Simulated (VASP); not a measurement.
## NaAlO3 under changes of volume

One of the cells (10.796 Å³/atom); the others are scaled copies at fixed shape and fractional positions:

```xyz
5
Lattice="3.7792 0.0000 0.0000 0.0000 3.7792 0.0000 0.0000 0.0000 3.7792" Properties=species:S:1:pos:R:3 pbc="T T T"
Al    1.8896    1.8896    1.8896
Na    0.0000    0.0000    0.0000
O     0.0000    1.8896    1.8896
O     1.8896    0.0000    1.8896
O     1.8896    1.8896    0.0000
```

The cell comes from a database or a generator and needn't be the stable form of this composition.

| Property | Result |
| --- | --- |
| Program | VASP 6.6.1 |
| Functional | PBEsol |
| Potentials or basis | VASP PAW PBE potentials, release 64 (Al, Na_pv, O) |
| Cutoff | 520 eV |
| k mesh | 7 × 7 × 7 |
| Occupations | fermi-dirac, width 0.05 eV |
| Spin | no spin polarisation |

```tsv
volume (Å³/atom)	energy over the lowest point (meV/atom)	pressure (GPa)
9.949	?	?
10.161	0.00	0.0
10.372	1.70	-2.8
10.796	15.20	-7.5
11.007	26.31	-9.5
11.219	39.96	-11.3
```

Q: What does the run at 9.949 Å³/atom give?

A: Energy over the lowest point 2.18 meV/atom; pressure 3.1 GPa.

Worked out: A Birch-Murnaghan fit of order 3 (a polynomial in V^(-2/3)) to the other rows has its minimum at 10.17 Å³/atom with B0 = V·E''(V) = 140 GPa and B' = 4.2. It gives 2.19 meV/atom at 9.949 Å³/atom, against the run's 2.18, and -dE/dV = 3.2 GPa, against 3.1.

Energies are extrapolated to zero smearing.

Caveats: the PAW data sets were made with another functional, which shifts forces and pressure a little.

Run times: 5 timed runs behind this (PBEsol equation of state; inputs of 5 atoms) took 14 to 18 s of wall time each (median 16 s), on 2 MPI ranks of AMD EPYC 7R43 (Zen 3). Launch command: `mpirun -np 2 vasp_std > vasp.out`. The hosts were shared, so the times are rough.
